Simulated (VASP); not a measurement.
# HfTaCN (R3m) in VASP: a series of runs

Runs on HfTaCN. Level: PBE. Tasks: single point.

Program: VASP 6.6.1. These are calculated values, not measurements. Logs are shortened: lines on timing, memory, paths and dates and some standing lists are left out, and cuts for length are marked.

### 1 The cell of the first run

The structure is trigonal, space group R3m (No. 160). Conventional cell: a = 3.255 Å, b = 3.255 Å, c = 15.545 Å, α = 90.00°, β = 90.00°, γ = 120.00°. Around Hf (site symmetry 3m) lie 3 N at 2.24 Å and 3 C at 2.33 Å. Ta (site symmetry 3m) is surrounded by 3 C at 2.19 Å and 3 N at 2.38 Å. C (site symmetry 3m) is surrounded by 3 Ta at 2.19 Å and 3 Hf at 2.33 Å. Around N (site symmetry 3m) lie 3 Hf at 2.24 Å and 3 Ta at 2.38 Å.

The cell comes from a database or a generator and needn't be the stable form of this composition.

### 2 Single point, PBE (strained and moved within a subgroup)

Contents of INCAR:

```
SYSTEM = HfTaCN
  PREC = Accurate
  ENCUT = 520
  EDIFF = 1E-6
  ISMEAR = 0
  SIGMA = 0.1
  LREAL = .False.
  LASPH = .True.
  NELM = 100
  ALGO = Fast
  ISIF = 2
  LWAVE = .False.
  LCHARG = .False.
  GGA = PE
  NBANDS = 23
```

Contents of KPOINTS:

```
Automatic mesh
0
Gamma
  15 15 15
  0 0 0
```

Contents of POSCAR:

```
HfTaCN
1.0
    1.6274591180      0.9396139599      5.1815628963
   -1.6274591180      0.9396139599      5.1815628963
    0.0000000000     -1.8792279197      5.1815628963
Hf Ta C N
1 1 1 1
Direct
    0.2489862007      0.2489862007      0.2489862007
    0.7430461181      0.7430461181      0.7430461181
    0.0043821222      0.0043821222      0.0043821222
    0.5035855590      0.5035855590      0.5035855590
```

Potentials or basis: VASP PAW PBE potentials, release 64 (Hf_pv, Ta_pv, C, N).

On the command line:

```console
> cat potpaw_PBE.64/Hf_pv/POTCAR potpaw_PBE.64/Ta_pv/POTCAR potpaw_PBE.64/C/POTCAR potpaw_PBE.64/N/POTCAR > POTCAR
> mpirun -np 1 vasp_std > vasp.out
```

OUTCAR:

```text
SYSTEM = HfTaCN
   PREC = Accurate
   ENCUT = 520
   EDIFF = 1E-6
   ISMEAR = 0
   LREAL = .False.
   LASPH = .True.
   NELM = 100
   ISIF = 2
   GGA = PE

 ion  position               nearest neighbor table
   1  0.249  0.249  0.249-   4 2.24   4 2.24   4 2.24   3 2.33   3 2.33   3 2.33   2 3.13   2 3.13
                             2 3.13   2 3.28   2 3.28   2 3.28
   2  0.743  0.743  0.743-   3 2.19   3 2.19   3 2.19   4 2.38   4 2.38   4 2.38   1 3.13   1 3.13
                             1 3.13   1 3.28   1 3.28   1 3.28
   3  0.004  0.004  0.004-   2 2.19   2 2.19   2 2.19   1 2.33   1 2.33   1 2.33
   4  0.504  0.504  0.504-   1 2.24   1 2.24   1 2.24   2 2.38   2 2.38   2 2.38

  LATTYP: Found a trigonal (rhomboedric) cell.
 ALAT       =     5.5118138233
 COS(alpha) =     0.8256342862

  Lattice vectors:

 A1 = (   1.6274591180,   0.9396139599,   5.1815628963)
 A2 = (  -1.6274591180,   0.9396139599,   5.1815628963)
 A3 = (   0.0000000000,  -1.8792279197,   5.1815628963)

Analysis of symmetry for initial positions (statically):
=====================================================================
 Subroutine PRICEL returns:
 Original cell was already a primitive cell.

 Routine SETGRP: Setting up the symmetry group for a
 trigonal (rhombohedral) supercell.

 Subroutine GETGRP returns: Found  6 space group operations
 (whereof  6 operations were pure point group operations)
 out of a pool of 12 trial point group operations.

The static configuration has the point symmetry C_3v.

Analysis of symmetry for dynamics (positions and initial velocities):
=====================================================================
 Subroutine PRICEL returns:
 Original cell was already a primitive cell.

 Routine SETGRP: Setting up the symmetry group for a
 trigonal (rhombohedral) supercell.

 Subroutine GETGRP returns: Found  6 space group operations
 (whereof  6 operations were pure point group operations)
 out of a pool of 12 trial point group operations.

The dynamic configuration has the point symmetry C_3v.

 Subroutine INISYM returns: Found  6 space group operations
 (whereof  6 operations are pure point group operations),
 and found     1 'primitive' translations

----------------------------------------------------------------------------------------

                                     Primitive cell

  volume of cell :      47.5414

  direct lattice vectors                    reciprocal lattice vectors
     1.627459118  0.939613960  5.181562896     0.307227379  0.177377810  0.064330655
    -1.627459118  0.939613960  5.181562896    -0.307227379  0.177377810  0.064330655
     0.000000000 -1.879227920  5.181562896     0.000000000 -0.354755620  0.064330655

  length of vectors
     5.511813823  5.511813823  5.511813823     0.360541237  0.360541237  0.360541237

  position of ions in fractional coordinates (direct lattice)
     0.248986201  0.248986201  0.248986201
     0.743046118  0.743046118  0.743046118
     0.004382122  0.004382122  0.004382122
     0.503585559  0.503585559  0.503585559

  ion indices of the primitive-cell ions
   primitive index   ion index
                 1           1
                 2           2
                 3           3
                 4           4

----------------------------------------------------------------------------------------

 KPOINTS: Automatic mesh

Automatic generation of k-mesh.
 Grid dimensions read from file:
 generate k-points for:   15   15   15

 Generating k-lattice:

  Cartesian coordinates                     Fractional coordinates (reciprocal lattice)
     0.020481825  0.011825187  0.004288710     0.066666667  0.000000000 -0.000000000
    -0.020481825  0.011825187  0.004288710     0.000000000  0.066666667 -0.000000000
     0.000000000 -0.023650375  0.004288710    -0.000000000 -0.000000000  0.066666667

  Length of vectors
     0.024036082  0.024036082  0.024036082

  Shift w.r.t. Gamma in fractional coordinates (k-lattice)
     0.000000000  0.000000000  0.000000000

 Subroutine IBZKPT returns following result:
 ===========================================

 Found    344 irreducible k-points:

 Following reciprocal coordinates:
            Coordinates               Weight
  0.000000  0.000000  0.000000      1.000000
  0.066667  0.000000 -0.000000      6.000000
  0.133333  0.000000  0.000000      6.000000
  0.200000  0.000000 -0.000000      6.000000
  0.266667  0.000000  0.000000      6.000000
  0.333333  0.000000  0.000000      6.000000
[... 16 lines left out ...]
  0.133333  0.133333  0.000000      6.000000
  0.200000  0.133333  0.000000     12.000000
 [... further k-points ...]
   k-points           NKPTS =    344   k-points in BZ     NKDIM =    344   number of bands    NBANDS=     23
   number of dos      NEDOS =    301   number of ions     NIONS =      4
   total plane-waves  NPLWV =  74088
   dimension x,y,z NGX =    42 NGY =   42 NGZ =   42
   dimension x,y,z NGXF=    84 NGYF=   84 NGZF=   84
   ions per type =               1   1   1   1
   NGX,Y,Z   is equivalent  to a cutoff of  12.67, 12.67, 12.67 a.u.
   NGXF,Y,Z  is equivalent  to a cutoff of  25.34, 25.34, 25.34 a.u.
 SYSTEM =  HfTaCN
   PREC   = accura    normal or accurate (medium, high low for compatibility)
   ISTART =      0    job   : 0-new  1-cont  2-samecut
   ICHARG =      2    charge: 1-file 2-atom 10-const
   ISPIN  =      1    spin polarized calculation?
   LNONCOLLINEAR =      F non collinear calculations
   LSORBIT =      F    spin-orbit coupling
   LASPH  =      T    aspherical Exc in radial PAW
   ENCUT  =  520.0 eV  38.22 Ry    6.18 a.u.  10.25 10.25 10.25*2*pi/ulx,y,z
   NELM   =    100;   NELMIN=  2; NELMDL= -5     # of ELM steps
   EDIFF  = 0.1E-05   stopping-criterion for ELM
   LREAL  =      F    real-space projection
   EDIFFG = 0.1E-04   stopping-criterion for IOM
   NSW    =      0    number of steps for IOM
   IBRION =     -1    ionic relax: 0-MD 1-quasi-New 2-CG
   NFREE  =      0    steps in history (QN), initial steepest desc. (CG)
   ISIF   =      2    stress and relaxation
   ISYM   =      2    0-nonsym 1-usesym 2-fastsym
   POTIM  = 0.5000    time-step for ionic-motion
   TEBEG  =    0.0;   TEEND  =   0.0 temperature during run
   PSTRESS=    0.0 pullay stress
   NELECT =      30.0000    total number of electrons
   NUPDOWN=      -1.0000    fix difference up-down
   EMIN   =  10.00;   EMAX   =-10.00  energy-range for DOS
   EFERMI =   0.00;   METHOD = LEGACY
   ISMEAR =     0;   SIGMA  =   0.10  broadening in eV -4-tet -1-fermi 0-gaus
   EFERMI_NEDOS =   21; number of points for ismear=-14 and -15
   IALGO  =     68    algorithm
   IMIX   =      4    mixing-type and parameters
     AMIX     =   0.40;   BMIX     =  1.00
     AMIX_MAG =   1.60;   BMIX_MAG =  1.00
  volume/ion in A,a.u.               =      11.89        80.21
  Fermi-wavevector in a.u.,A,eV,Ry     =   1.404186  2.653527 26.827139  1.971739
  Thomas-Fermi vector in A             =   2.526773
   LORBIT       =      0    0 simple, 1 ext, 2 COOP (PROOUT), +10 PAW based schemes
   GGA     = PE    functional components
   LHFCALC =     F    Hartree Fock is set to
   AEXX    =    0.0000 exact exchange contribution
   IVDW    =     0    specifies the selected vdW correction
   LEPSILON=     F    determine dielectric tensor
   LRPA    =     F    only Hartree local field effects (RPA)
 non-spin polarized calculation
 RMM-DIIS sequential band-by-band and
 Gauss-broadening in eV      SIGMA  =   0.10
  energy-cutoff  :      520.00
  volume of cell :       47.54
 maximum number of plane-waves:      1299
 NGX is ok and might be reduce to    42
   NGX = 21   NGY = 21   NGZ = 21

 number of electron      30.0000001 magnetization

 Free energy of the ion-electron system (eV)
  ---------------------------------------------------
  ext. energy  EPLUGINS =         0.00000000
  ---------------------------------------------------
  free energy    TOTEN  =       -43.55586768 eV

  energy without entropy =      -43.54955321  energy(sigma->0) =      -43.55271044

 E-fermi :   7.6496     XC(G=0): -12.6811

 val. band max:        7.6474518054   @ k =  -0.3333   0.1333  -0.0000
 cond. band min:       7.6517025090   @ k =  -0.3333   0.2667   0.0667
 fundamental gap:      0.0042507036
 Fermi energy:         7.6496179140

 k-point     1 :       0.0000    0.0000    0.0000
  band No.  band energies     occupation
      1     -27.8877      2.00000
      2     -27.6550      2.00000
      3     -27.6550      2.00000
      4     -23.5454      2.00000
      5     -23.1591      2.00000
      6     -23.1591      2.00000
[... 15 lines left out ...]
     22      11.2830      0.00000
     23      11.7633      0.00000

 k-point     2 :       0.0667    0.0000   -0.0000
  band No.  band energies     occupation
      1     -27.8839      2.00000
      2     -27.6722      2.00000
      3     -27.6589      2.00000
      4     -23.5421      2.00000
      5     -23.1860      2.00000
      6     -23.1648      2.00000
[... 15 lines left out ...]
     22      11.4547      0.00000
     23      11.8500      0.00000

 k-point     3 :       0.1333    0.0000    0.0000
  band No.  band energies     occupation
      1     -27.8731      2.00000
      2     -27.7208      2.00000
      3     -27.6700      2.00000
      4     -23.5326      2.00000
      5     -23.2610      2.00000
      6     -23.1810      2.00000
[... 15 lines left out ...]
     22      11.3969      0.00000
     23      12.7419      0.00000
[... 495 lines left out ...]
 k-point    23 :       0.1333    0.1333    0.0000
  band No.  band energies     occupation
      1     -27.8724      2.00000
      2     -27.7209      2.00000
      3     -27.6701      2.00000
      4     -23.5344      2.00000
      5     -23.2607      2.00000
      6     -23.1807      2.00000
[... 15 lines left out ...]
     22      11.8441      0.00000
     23      12.3317      0.00000

 k-point    24 :       0.2000    0.1333    0.0000
  band No.  band energies     occupation
      1     -27.8626      2.00000
      2     -27.7629      2.00000
      3     -27.6824      2.00000
      4     -23.5260      2.00000
      5     -23.3243      2.00000
      6     -23.1985      2.00000
[... 15 lines left out ...]
     22      12.1772      0.00000
     23      13.1826      0.00000

 [... further k-points ...]

------------------------ aborting loop because EDIFF is reached ----------------------------------------

  FORCE on cell =-STRESS in cart. coord.  units (eV):
  Direction    XX          YY          ZZ          XY          YZ          ZX
  --------------------------------------------------------------------------------------
  -------------------------------------------------------------------------------------
  Total       -2.6908799     -2.6908799     -0.2108205     -0.0000000     -0.0000000      0.0000000
  in kB      -90.6845541    -90.6845541     -7.1048015     -0.0000000     -0.0000000      0.0000000
  external PRESSURE =     -62.8246366 kB  Pullay stress =       0.0000000 kB

 VOLUME and BASIS-vectors are now :
 -----------------------------------------------------------------------------
  energy-cutoff  :      520.00
  volume of cell :       47.54
      direct lattice vectors                 reciprocal lattice vectors
     1.627459118  0.939613960  5.181562896     0.307227379  0.177377810  0.064330655
    -1.627459118  0.939613960  5.181562896    -0.307227379  0.177377810  0.064330655
     0.000000000 -1.879227920  5.181562896     0.000000000 -0.354755620  0.064330655

 POSITION                                       TOTAL-FORCE (eV/Angst)
 -----------------------------------------------------------------------------------
      0.00000      0.00000      3.87041         0.000000      0.000000      0.980202
      0.00000      0.00000     11.55042         0.000000      0.000000      1.138519
      0.00000      0.00000      0.06812         0.000000     -0.000000     -0.850087
      0.00000      0.00000      7.82808         0.000000     -0.000000     -1.268633
 -----------------------------------------------------------------------------------
    total drift:                                0.000000     -0.000000     -0.000384

  FREE ENERGIE OF THE ION-ELECTRON SYSTEM (eV)
  ---------------------------------------------------
  free  energy   TOTEN  =       -43.5558676750 eV

  energy  without entropy=      -43.5495532127  energy(sigma->0) =      -43.55271044
```

Run time: 11 min. Hardware: 1 thread of AMD EPYC 9R14 (Zen 4), shared host; peak memory 0.57 GiB.

What came out:

* Free energy: -43.5559 eV
* Pressure: -6.3 GPa
* Largest force: 1.269 eV/Å
* Band gap on the k mesh: none (metal or under the smearing width)

Forces on the atoms (eV/Å):
```
Hf   0.000  0.000  0.980
Ta   0.000  0.000  1.139
C    0.000  0.000 -0.850
N    0.000  0.000 -1.269
```

Levels at points of the mesh, in eV from the Fermi level:
```tsv
k point	band 13	band 14	band 15	band 16	band 17	band 18
(0.00, 0.00, 0.00)	-2.00	-2.00	-0.61	-0.61	0.28	1.77
```

Caveat: forces of over 1 eV/Å show positions far from the minimum, so gaps and moduli don't describe the material at rest. Spin-orbit coupling is left out, which matters for the levels of Hf, Ta.

### 3 Single point, PBE, collinear spin, typed start (Ta replaced by Os, lengths x 0.968, strained and moved within the space group)

Contents of INCAR:

```
PREC = Accurate
ENCUT = 520
EDIFF = 1E-6
ISMEAR = 0
SIGMA = 0.1
LREAL = F
LASPH = T
NELM = 150
ALGO = Normal
ISIF = 2
LWAVE = F
LCHARG = F
ISPIN = 2
MAGMOM = 0 1 0 0
LORBIT = 11
LMAXMIX = 4
GGA = PE
NBANDS = 26
```

Contents of KPOINTS:

```
Automatic mesh
0
Gamma
  6 6 6
```

Contents of POSCAR:

```
HfOsCN
1.0
    1.5900829182      0.9180348008      5.2161138042
   -1.5900829182      0.9180348008      5.2161138042
    0.0000000000     -1.8360696017      5.2161138042
Hf Os C N
1 1 1 1
Direct
    0.2529230000      0.2529230000      0.2529230000
    0.7463390000      0.7463390000      0.7463390000
    0.0024740000      0.0024740000      0.0024740000
    0.4982640000      0.4982640000      0.4982640000
```

Potentials or basis: VASP PAW PBE potentials, release 64 (Hf_pv, Os, C, N).

On the command line:

```console
> cat potpaw_PBE.64/Hf_pv/POTCAR potpaw_PBE.64/Os/POTCAR potpaw_PBE.64/C/POTCAR potpaw_PBE.64/N/POTCAR > POTCAR
> mpirun -np 1 vasp_std > vasp.out
```

It took 2.8 min on 1 thread of AMD EPYC 9R14 (Zen 4), shared host; peak memory 0.32 GiB.

It converged, with:

- Free energy: -39.1286 eV
- Pressure: -6.6 GPa
- Largest force: 2.834 eV/Å
- Band gap on the k mesh: none (metal or under the smearing width)
- Net moment: -0.94 μB per cell
- Site moments: Hf +0.00; Os -0.86; C -0.01; N -0.06 μB
- Valence electrons inside the program's atomic spheres: Hf 8.55; Os 7.14; C 2.39; N 3.67

Forces on the atoms (eV/Å):
```
Hf   0.000  0.000 -0.253
Os   0.000  0.000 -2.834
C    0.000  0.000  1.780
N    0.000  0.000  1.306
```

Stress tensor (GPa, compression positive):
```
  2.61   0.00   0.00
  0.00   2.61   0.00
  0.00   0.00 -24.91
```

Levels at points of the mesh, in eV from the Fermi level:
Spin up:
```tsv
k point	band 10	band 11	band 12	band 13	band 14	band 15	band 16	band 17
(0.00, 0.00, 0.00)	-2.16	-2.12	-1.57	-1.57	-1.39	0.02	0.02	2.73
(0.50, 0.00, 0.00)	-4.88	-4.11	-2.18	0.14	0.16	0.76	3.25	3.70
(0.50, 0.50, 0.00)	-4.40	-2.60	-2.60	0.11	0.51	1.49	2.14	3.48
(0.50, 0.50, 0.50)	-3.83	-3.83	-1.73	-1.73	-0.98	1.32	1.71	1.71
```
Spin down:
```tsv
k point	band 11	band 12	band 13	band 14	band 15	band 16	band 17	band 18
(0.00, 0.00, 0.00)	-2.57	-1.68	-1.68	-1.50	-0.18	-0.18	2.65	2.65
(0.50, 0.00, 0.00)	-4.17	-2.54	-0.55	-0.14	0.32	3.00	3.41	4.90
(0.50, 0.50, 0.00)	-2.69	-2.68	-0.59	-0.21	1.26	1.93	3.22	4.82
(0.50, 0.50, 0.50)	-3.90	-2.23	-2.23	-1.41	1.29	1.70	1.70	2.82
```

Caveat: the k mesh is coarse (spacing up to 0.39 Å⁻¹), so the values aren't converged; forces of over 1 eV/Å show positions far from the minimum, so gaps and moduli don't describe the material at rest. The run has no spin-orbit coupling, so splittings on Hf, Os are missing.
